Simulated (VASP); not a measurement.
# YbNiH3 (Pm-3m) in VASP: single point with PBEsol

Aim: the single point of YbNiH3 with PBEsol.

Program: VASP 6.6.1. These are calculated values, not measurements. Logs are shortened: lines on timing, memory, paths and dates and some standing lists are left out, and cuts for length are marked.

**1. The cell of the first run**

Symmetry: Pm-3m, No. 221, cubic system. Conventional cell: a = 3.470 Å, b = 3.470 Å, c = 3.470 Å, α = 90.00°, β = 90.00°, γ = 90.00°. Within 3.2 Å of Yb (site symmetry m-3m) lie 12 H at 2.45 Å and 8 Ni at 3.01 Å. Within 2.3 Å of Ni (site symmetry m-3m) lie 6 H at 1.74 Å. Within 2.3 Å of H (site symmetry 4/mmm) lie 2 Ni at 1.74 Å.

**2. Single point, PBEsol, collinear spin, ferromagnetic start**

INCAR reads:

```
ALGO = Normal
EDIFF = 1E-6
ENCUT = 520
GGA = PS
ISIF = 2
ISMEAR = -1
ISPIN = 2
LASPH = True
LCHARG = False
LMAXMIX = 6
LORBIT = 11
LREAL = False
LWAVE = False
MAGMOM = 0 1 0 0 0
NBANDS = 30
NELM = 150
PREC = Accurate
SIGMA = 0.15
```

KPOINTS reads:

```
k-points
0
Gamma
  6 6 6
```

POSCAR reads:

```
YbNiH3
1.0
    3.4704530000      0.0000000000      0.0000000000
    0.0000000000      3.4704530000      0.0000000000
    0.0000000000      0.0000000000      3.4704530000
Yb Ni H
1 1 3
Direct
    0.5000000000      0.5000000000      0.5000000000
    0.0000000000      0.0000000000      0.0000000000
    0.0000000000      0.0000000000      0.5000000000
    0.0000000000      0.5000000000      0.0000000000
    0.5000000000      0.0000000000      0.0000000000
```

Potentials or basis: VASP PAW PBE potentials, release 64 (Yb, Ni, H).

On the command line:

```console
> cat potpaw_PBE.64/Yb/POTCAR potpaw_PBE.64/Ni/POTCAR potpaw_PBE.64/H/POTCAR > POTCAR
> mpirun -np 1 vasp_std > vasp.out
```

OUTCAR:

```text
EDIFF = 1E-6
   ENCUT = 520
   GGA = PS
   ISIF = 2
   ISMEAR = -1
   ISPIN = 2
   LASPH = True
   LORBIT = 11
   LREAL = False
   NELM = 150
   PREC = Accurate

 ion  position               nearest neighbor table
   1  0.500  0.500  0.500-   2 3.01   2 3.01   2 3.01   2 3.01   2 3.01   2 3.01   2 3.01   2 3.01

   2  0.000  0.000  0.000-   3 1.74   4 1.74   5 1.74   3 1.74   4 1.74   5 1.74   1 3.01   1 3.01
                             1 3.01   1 3.01   1 3.01   1 3.01   1 3.01   1 3.01
   3  0.000  0.000  0.500-   2 1.74   2 1.74
   4  0.000  0.500  0.000-   2 1.74   2 1.74
   5  0.500  0.000  0.000-   2 1.74   2 1.74

  LATTYP: Found a simple cubic cell.
 ALAT       =     3.4704530000

  Lattice vectors:

 A1 = (   3.4704530000,   0.0000000000,   0.0000000000)
 A2 = (   0.0000000000,   3.4704530000,   0.0000000000)
 A3 = (   0.0000000000,   0.0000000000,   3.4704530000)

Analysis of symmetry for initial positions (statically):
=====================================================================
 Subroutine PRICEL returns:
 Original cell was already a primitive cell.

 Routine SETGRP: Setting up the symmetry group for a
 simple cubic supercell.

 Subroutine GETGRP returns: Found 48 space group operations
 (whereof 48 operations were pure point group operations)
 out of a pool of 48 trial point group operations.

The static configuration has the point symmetry O_h .

Analysis of symmetry for dynamics (positions and initial velocities):
=====================================================================
 Subroutine PRICEL returns:
 Original cell was already a primitive cell.

 Routine SETGRP: Setting up the symmetry group for a
 simple cubic supercell.

 Subroutine GETGRP returns: Found 48 space group operations
 (whereof 48 operations were pure point group operations)
 out of a pool of 48 trial point group operations.

The dynamic configuration has the point symmetry O_h .

Analysis of structural, dynamic, and magnetic symmetry:
=====================================================================
 Subroutine PRICEL returns:
 Original cell was already a primitive cell.

 Routine SETGRP: Setting up the symmetry group for a
 simple cubic supercell.

 Subroutine GETGRP returns: Found 48 space group operations
 (whereof 48 operations were pure point group operations)
 out of a pool of 48 trial point group operations.

The overall configuration has the point symmetry O_h .

 Subroutine INISYM returns: Found 48 space group operations
 (whereof 48 operations are pure point group operations),
 and found     1 'primitive' translations

----------------------------------------------------------------------------------------

                                     Primitive cell

  volume of cell :      41.7983

  direct lattice vectors                    reciprocal lattice vectors
     3.470453000  0.000000000  0.000000000     0.288146821  0.000000000  0.000000000
     0.000000000  3.470453000  0.000000000     0.000000000  0.288146821  0.000000000
     0.000000000  0.000000000  3.470453000     0.000000000  0.000000000  0.288146821

  length of vectors
     3.470453000  3.470453000  3.470453000     0.288146821  0.288146821  0.288146821

  position of ions in fractional coordinates (direct lattice)
     0.500000000  0.500000000  0.500000000
     0.000000000  0.000000000  0.000000000
     0.000000000  0.000000000  0.500000000
     0.000000000  0.500000000  0.000000000
     0.500000000  0.000000000  0.000000000

  ion indices of the primitive-cell ions
   primitive index   ion index
                 1           1
                 2           2
                 3           3
                 4           4
                 5           5

----------------------------------------------------------------------------------------

 KPOINTS: k-points

Automatic generation of k-mesh.
 Grid dimensions read from file:
 generate k-points for:    6    6    6

 Generating k-lattice:

  Cartesian coordinates                     Fractional coordinates (reciprocal lattice)
     0.048024470  0.000000000  0.000000000     0.166666667  0.000000000  0.000000000
     0.000000000  0.048024470  0.000000000     0.000000000  0.166666667  0.000000000
     0.000000000  0.000000000  0.048024470     0.000000000  0.000000000  0.166666667

  Length of vectors
     0.048024470  0.048024470  0.048024470

  Shift w.r.t. Gamma in fractional coordinates (k-lattice)
     0.000000000  0.000000000  0.000000000

 Subroutine IBZKPT returns following result:
 ===========================================

 Found     20 irreducible k-points:

 Following reciprocal coordinates:
            Coordinates               Weight
  0.000000  0.000000  0.000000      1.000000
  0.166667  0.000000  0.000000      6.000000
  0.333333  0.000000  0.000000      6.000000
  0.500000  0.000000  0.000000      3.000000
  0.166667  0.166667  0.000000     12.000000
  0.333333  0.166667  0.000000     24.000000
[... 12 lines left out ...]
  0.500000  0.500000  0.333333      6.000000
  0.500000  0.500000  0.500000      1.000000
   k-points           NKPTS =     20   k-points in BZ     NKDIM =     20   number of bands    NBANDS=     30
   number of dos      NEDOS =    301   number of ions     NIONS =      5
   total plane-waves  NPLWV =  21952
   dimension x,y,z NGX =    28 NGY =   28 NGZ =   28
   dimension x,y,z NGXF=    56 NGYF=   56 NGZF=   56
   ions per type =               1   1   3
   NGX,Y,Z   is equivalent  to a cutoff of  13.41, 13.41, 13.41 a.u.
   NGXF,Y,Z  is equivalent  to a cutoff of  26.83, 26.83, 26.83 a.u.
 SYSTEM =  unknown system
   PREC   = accura    normal or accurate (medium, high low for compatibility)
   ISTART =      0    job   : 0-new  1-cont  2-samecut
   ICHARG =      2    charge: 1-file 2-atom 10-const
   ISPIN  =      2    spin polarized calculation?
   LNONCOLLINEAR =      F non collinear calculations
   LSORBIT =      F    spin-orbit coupling
   LASPH  =      T    aspherical Exc in radial PAW
   ENCUT  =  520.0 eV  38.22 Ry    6.18 a.u.   6.45  6.45  6.45*2*pi/ulx,y,z
   NELM   =    150;   NELMIN=  2; NELMDL= -5     # of ELM steps
   EDIFF  = 0.1E-05   stopping-criterion for ELM
   LREAL  =      F    real-space projection
[... 7 lines left out ...]
   TEBEG  =    0.0;   TEEND  =   0.0 temperature during run
   PSTRESS=    0.0 pullay stress
   NELECT =      37.0000    total number of electrons
   NUPDOWN=      -1.0000    fix difference up-down
   EMIN   =  10.00;   EMAX   =-10.00  energy-range for DOS
   EFERMI =   0.00;   METHOD = LEGACY
   ISMEAR =    -1;   SIGMA  =   0.15  broadening in eV -4-tet -1-fermi 0-gaus
   EFERMI_NEDOS =   21; number of points for ismear=-14 and -15
   IALGO  =     38    algorithm
   IMIX   =      4    mixing-type and parameters
     AMIX     =   0.40;   BMIX     =  1.00
     AMIX_MAG =   1.60;   BMIX_MAG =  1.00
  volume/ion in A,a.u.               =       8.36        56.41
  Fermi-wavevector in a.u.,A,eV,Ry     =   1.571892  2.970444 33.617859  2.470843
  Thomas-Fermi vector in A             =   2.673408
   LORBIT       =     11    0 simple, 1 ext, 2 COOP (PROOUT), +10 PAW based schemes
   GGA     = PS    functional components
   LHFCALC =     F    Hartree Fock is set to
   AEXX    =    0.0000 exact exchange contribution
   IVDW    =     0    specifies the selected vdW correction
   LEPSILON=     F    determine dielectric tensor
   LRPA    =     F    only Hartree local field effects (RPA)
 spin polarized calculation
  energy-cutoff  :      520.00
  volume of cell :       41.80
 maximum number of plane-waves:      1141
 NGX is ok and might be reduce to    28
   NGX = 13   NGY = 13   NGZ = 13

 number of electron      36.9999986 magnetization       0.0138877

 number of electron      36.9999986 magnetization      -0.0000078

 Free energy of the ion-electron system (eV)
  ---------------------------------------------------
  ext. energy  EPLUGINS =         0.00000000
  ---------------------------------------------------
  free energy    TOTEN  =       -22.81569185 eV

  energy without entropy =      -22.58422550  energy(sigma->0) =      -22.69995867

 E-fermi :   5.2129     XC(G=0): -12.1050

 val. band max:        5.1894552910   @ k =   0.1667   0.1667   0.1667
 cond. band min:       5.2816447559   @ k =   0.1667   0.0000   0.0000
 fundamental gap:      0.0921894649
 Fermi energy:         5.2129345424

 spin component 1

 k-point     1 :       0.0000    0.0000    0.0000
  band No.  band energies     occupation
      1     -46.5569      1.00000
      2     -18.7644      1.00000
      3     -18.7644      1.00000
      4     -18.7644      1.00000
      5      -5.7249      1.00000
      6      -0.9956      1.00000
[... 22 lines left out ...]
     29      18.7540      0.00000
     30      18.7540      0.00000

 k-point     2 :       0.1667    0.0000    0.0000
  band No.  band energies     occupation
      1     -46.5531      1.00000
      2     -18.8775      1.00000
      3     -18.7555      1.00000
      4     -18.7555      1.00000
      5      -5.2929      1.00000
      6      -0.9516      1.00000
[... 22 lines left out ...]
     29      19.6007      0.00000
     30      19.6007      0.00000

 k-point     3 :       0.3333    0.0000    0.0000
  band No.  band energies     occupation
      1     -46.5456      1.00000
      2     -19.0946      1.00000
      3     -18.7376      1.00000
      4     -18.7376      1.00000
      5      -4.1416      1.00000
      6      -1.2496      1.00000
[... 527 lines left out ...]
      6      -0.7392      1.00000
[... 22 lines left out ...]
     29      16.5025      0.00000
     30      22.4601      0.00000

 k-point    20 :       0.5000    0.5000    0.5000
  band No.  band energies     occupation
      1     -46.5133      1.00000
      2     -19.0486      1.00000
      3     -19.0486      1.00000
      4     -19.0486      1.00000
      5      -0.9377      1.00000
      6      -0.9377      1.00000
[... 22 lines left out ...]
     29      13.9189      0.00000
     30      25.6510      0.00000
 Fermi energy:         5.2129345424

 spin component 2

 k-point     1 :       0.0000    0.0000    0.0000
  band No.  band energies     occupation
      1     -46.5569      1.00000
      2     -18.7644      1.00000
      3     -18.7644      1.00000
      4     -18.7644      1.00000
      5      -5.7249      1.00000
      6      -0.9956      1.00000
[... 22 lines left out ...]
     29      18.7540      0.00000
     30      18.7540      0.00000

 k-point     2 :       0.1667    0.0000    0.0000
  band No.  band energies     occupation
      1     -46.5531      1.00000
      2     -18.8775      1.00000
      3     -18.7555      1.00000
      4     -18.7555      1.00000
      5      -5.2928      1.00000
      6      -0.9516      1.00000
[... 22 lines left out ...]
     29      19.6007      0.00000
     30      19.6007      0.00000

 k-point     3 :       0.3333    0.0000    0.0000
  band No.  band energies     occupation
      1     -46.5456      1.00000
      2     -19.0947      1.00000
      3     -18.7376      1.00000
      4     -18.7376      1.00000
      5      -4.1416      1.00000
      6      -1.2496      1.00000
[... 550 lines left out ...]
     29      16.5025      0.00000
     30      22.4601      0.00000

 k-point    20 :       0.5000    0.5000    0.5000
  band No.  band energies     occupation
      1     -46.5133      1.00000
      2     -19.0486      1.00000
      3     -19.0486      1.00000
      4     -19.0486      1.00000
      5      -0.9377      1.00000
      6      -0.9377      1.00000
[... 22 lines left out ...]
     29      13.9189      0.00000
     30      25.6511      0.00000

------------------------ aborting loop because EDIFF is reached ----------------------------------------

  FORCE on cell =-STRESS in cart. coord.  units (eV):
  Direction    XX          YY          ZZ          XY          YZ          ZX
  --------------------------------------------------------------------------------------
  -------------------------------------------------------------------------------------
  Total       -0.5920675     -0.5920675     -0.5920675      0.0000000      0.0000000      0.0000000
  in kB      -22.6946394    -22.6946394    -22.6946394      0.0000000      0.0000000      0.0000000
  external PRESSURE =     -22.6946394 kB  Pullay stress =       0.0000000 kB

 VOLUME and BASIS-vectors are now :
 -----------------------------------------------------------------------------
  energy-cutoff  :      520.00
  volume of cell :       41.80
      direct lattice vectors                 reciprocal lattice vectors
     3.470453000  0.000000000  0.000000000     0.288146821  0.000000000  0.000000000
     0.000000000  3.470453000  0.000000000     0.000000000  0.288146821  0.000000000
     0.000000000  0.000000000  3.470453000     0.000000000  0.000000000  0.288146821

 POSITION                                       TOTAL-FORCE (eV/Angst)
 -----------------------------------------------------------------------------------
      1.73523      1.73523      1.73523         0.000000      0.000000      0.000000
      0.00000      0.00000      0.00000         0.000000      0.000000      0.000000
      0.00000      0.00000      1.73523         0.000000      0.000000      0.000000
      0.00000      1.73523      0.00000         0.000000      0.000000      0.000000
      1.73523      0.00000      0.00000         0.000000      0.000000      0.000000
 -----------------------------------------------------------------------------------
    total drift:                                0.000000      0.000000      0.000000

  FREE ENERGIE OF THE ION-ELECTRON SYSTEM (eV)
  ---------------------------------------------------
  free  energy   TOTEN  =       -22.8156918513 eV

  energy  without entropy=      -22.5842254968  energy(sigma->0) =      -22.69995867

 total charge

# of ion       s       p       d       f       tot
--------------------------------------------------
    1        2.124   6.067   0.471  13.558  22.220
    2        0.475   0.565   8.513   0.000   9.552
    3        0.515   0.022   0.000   0.000   0.537
    4        0.515   0.022   0.000   0.000   0.537
    5        0.515   0.022   0.000   0.000   0.537
--------------------------------------------------
tot          4.142   6.699   8.984  13.558  33.384

 magnetization (x)

# of ion       s       p       d       f       tot
--------------------------------------------------
    1       -0.000  -0.000   0.000  -0.000  -0.000
    2        0.000  -0.000  -0.000   0.000  -0.000
    3        0.000   0.000   0.000   0.000   0.000
    4        0.000   0.000   0.000   0.000   0.000
    5        0.000   0.000   0.000   0.000   0.000
--------------------------------------------------
tot          0.000  -0.000  -0.000  -0.000  -0.000
```

Run time: 59 s. Hardware: 1 thread of AMD EPYC 9R45 (Zen 5), shared host; peak memory 0.18 GiB.

What came out:

```
Free energy                                           : -22.8157 eV
Pressure                                              : -2.3 GPa
Net moment                                            : 0.00 μB per cell
Valence electrons inside the program's atomic spheres : Yb 22.22; Ni 9.55; H 0.54
```

Levels at points of the mesh, in eV from the Fermi level:
Spin up:
| k point | band 15 | band 16 | band 17 | band 18 | band 19 | band 20 | band 21 | band 22 | band 23 | band 24 |
| --- | --- | --- | --- | --- | --- | --- | --- | --- | --- | --- |
| (0.00, 0.00, 0.00) | -0.72 | -0.72 | -0.65 | 0.75 | 0.75 | 4.61 | 4.61 | 4.61 | 6.08 | 6.08 |
| (0.50, 0.00, 0.00) | -0.65 | -0.59 | -0.59 | -0.58 | 0.64 | 1.67 | 1.67 | 2.95 | 5.94 | 6.03 |
| (0.50, 0.50, 0.00) | -0.73 | -0.62 | -0.60 | -0.60 | -0.60 | 1.08 | 4.16 | 4.16 | 7.64 | 8.01 |
| (0.50, 0.50, 0.50) | -0.71 | -0.71 | -0.64 | -0.64 | -0.64 | 1.06 | 5.43 | 5.43 | 5.43 | 7.94 |
Spin down:
| k point | band 16 | band 17 | band 18 | band 19 | band 20 | band 21 | band 22 | band 23 |
| --- | --- | --- | --- | --- | --- | --- | --- | --- |
| (0.00, 0.00, 0.00) | -0.72 | -0.65 | 0.75 | 0.75 | 4.61 | 4.61 | 4.61 | 6.08 |
| (0.50, 0.00, 0.00) | -0.59 | -0.59 | -0.58 | 0.64 | 1.67 | 1.67 | 2.95 | 5.94 |
| (0.50, 0.50, 0.00) | -0.62 | -0.60 | -0.60 | -0.60 | 1.08 | 4.16 | 4.16 | 7.64 |
| (0.50, 0.50, 0.50) | -0.71 | -0.64 | -0.64 | -0.64 | 1.06 | 5.43 | 5.43 | 5.43 |

Caveat: the moments typed at the start vanished in this run; the PAW data sets were made with another functional, which shifts forces and pressure a little; spin-orbit coupling is left out, which moves the levels of the heavy elements. The state reached can hang on the start; a lower one may exist.
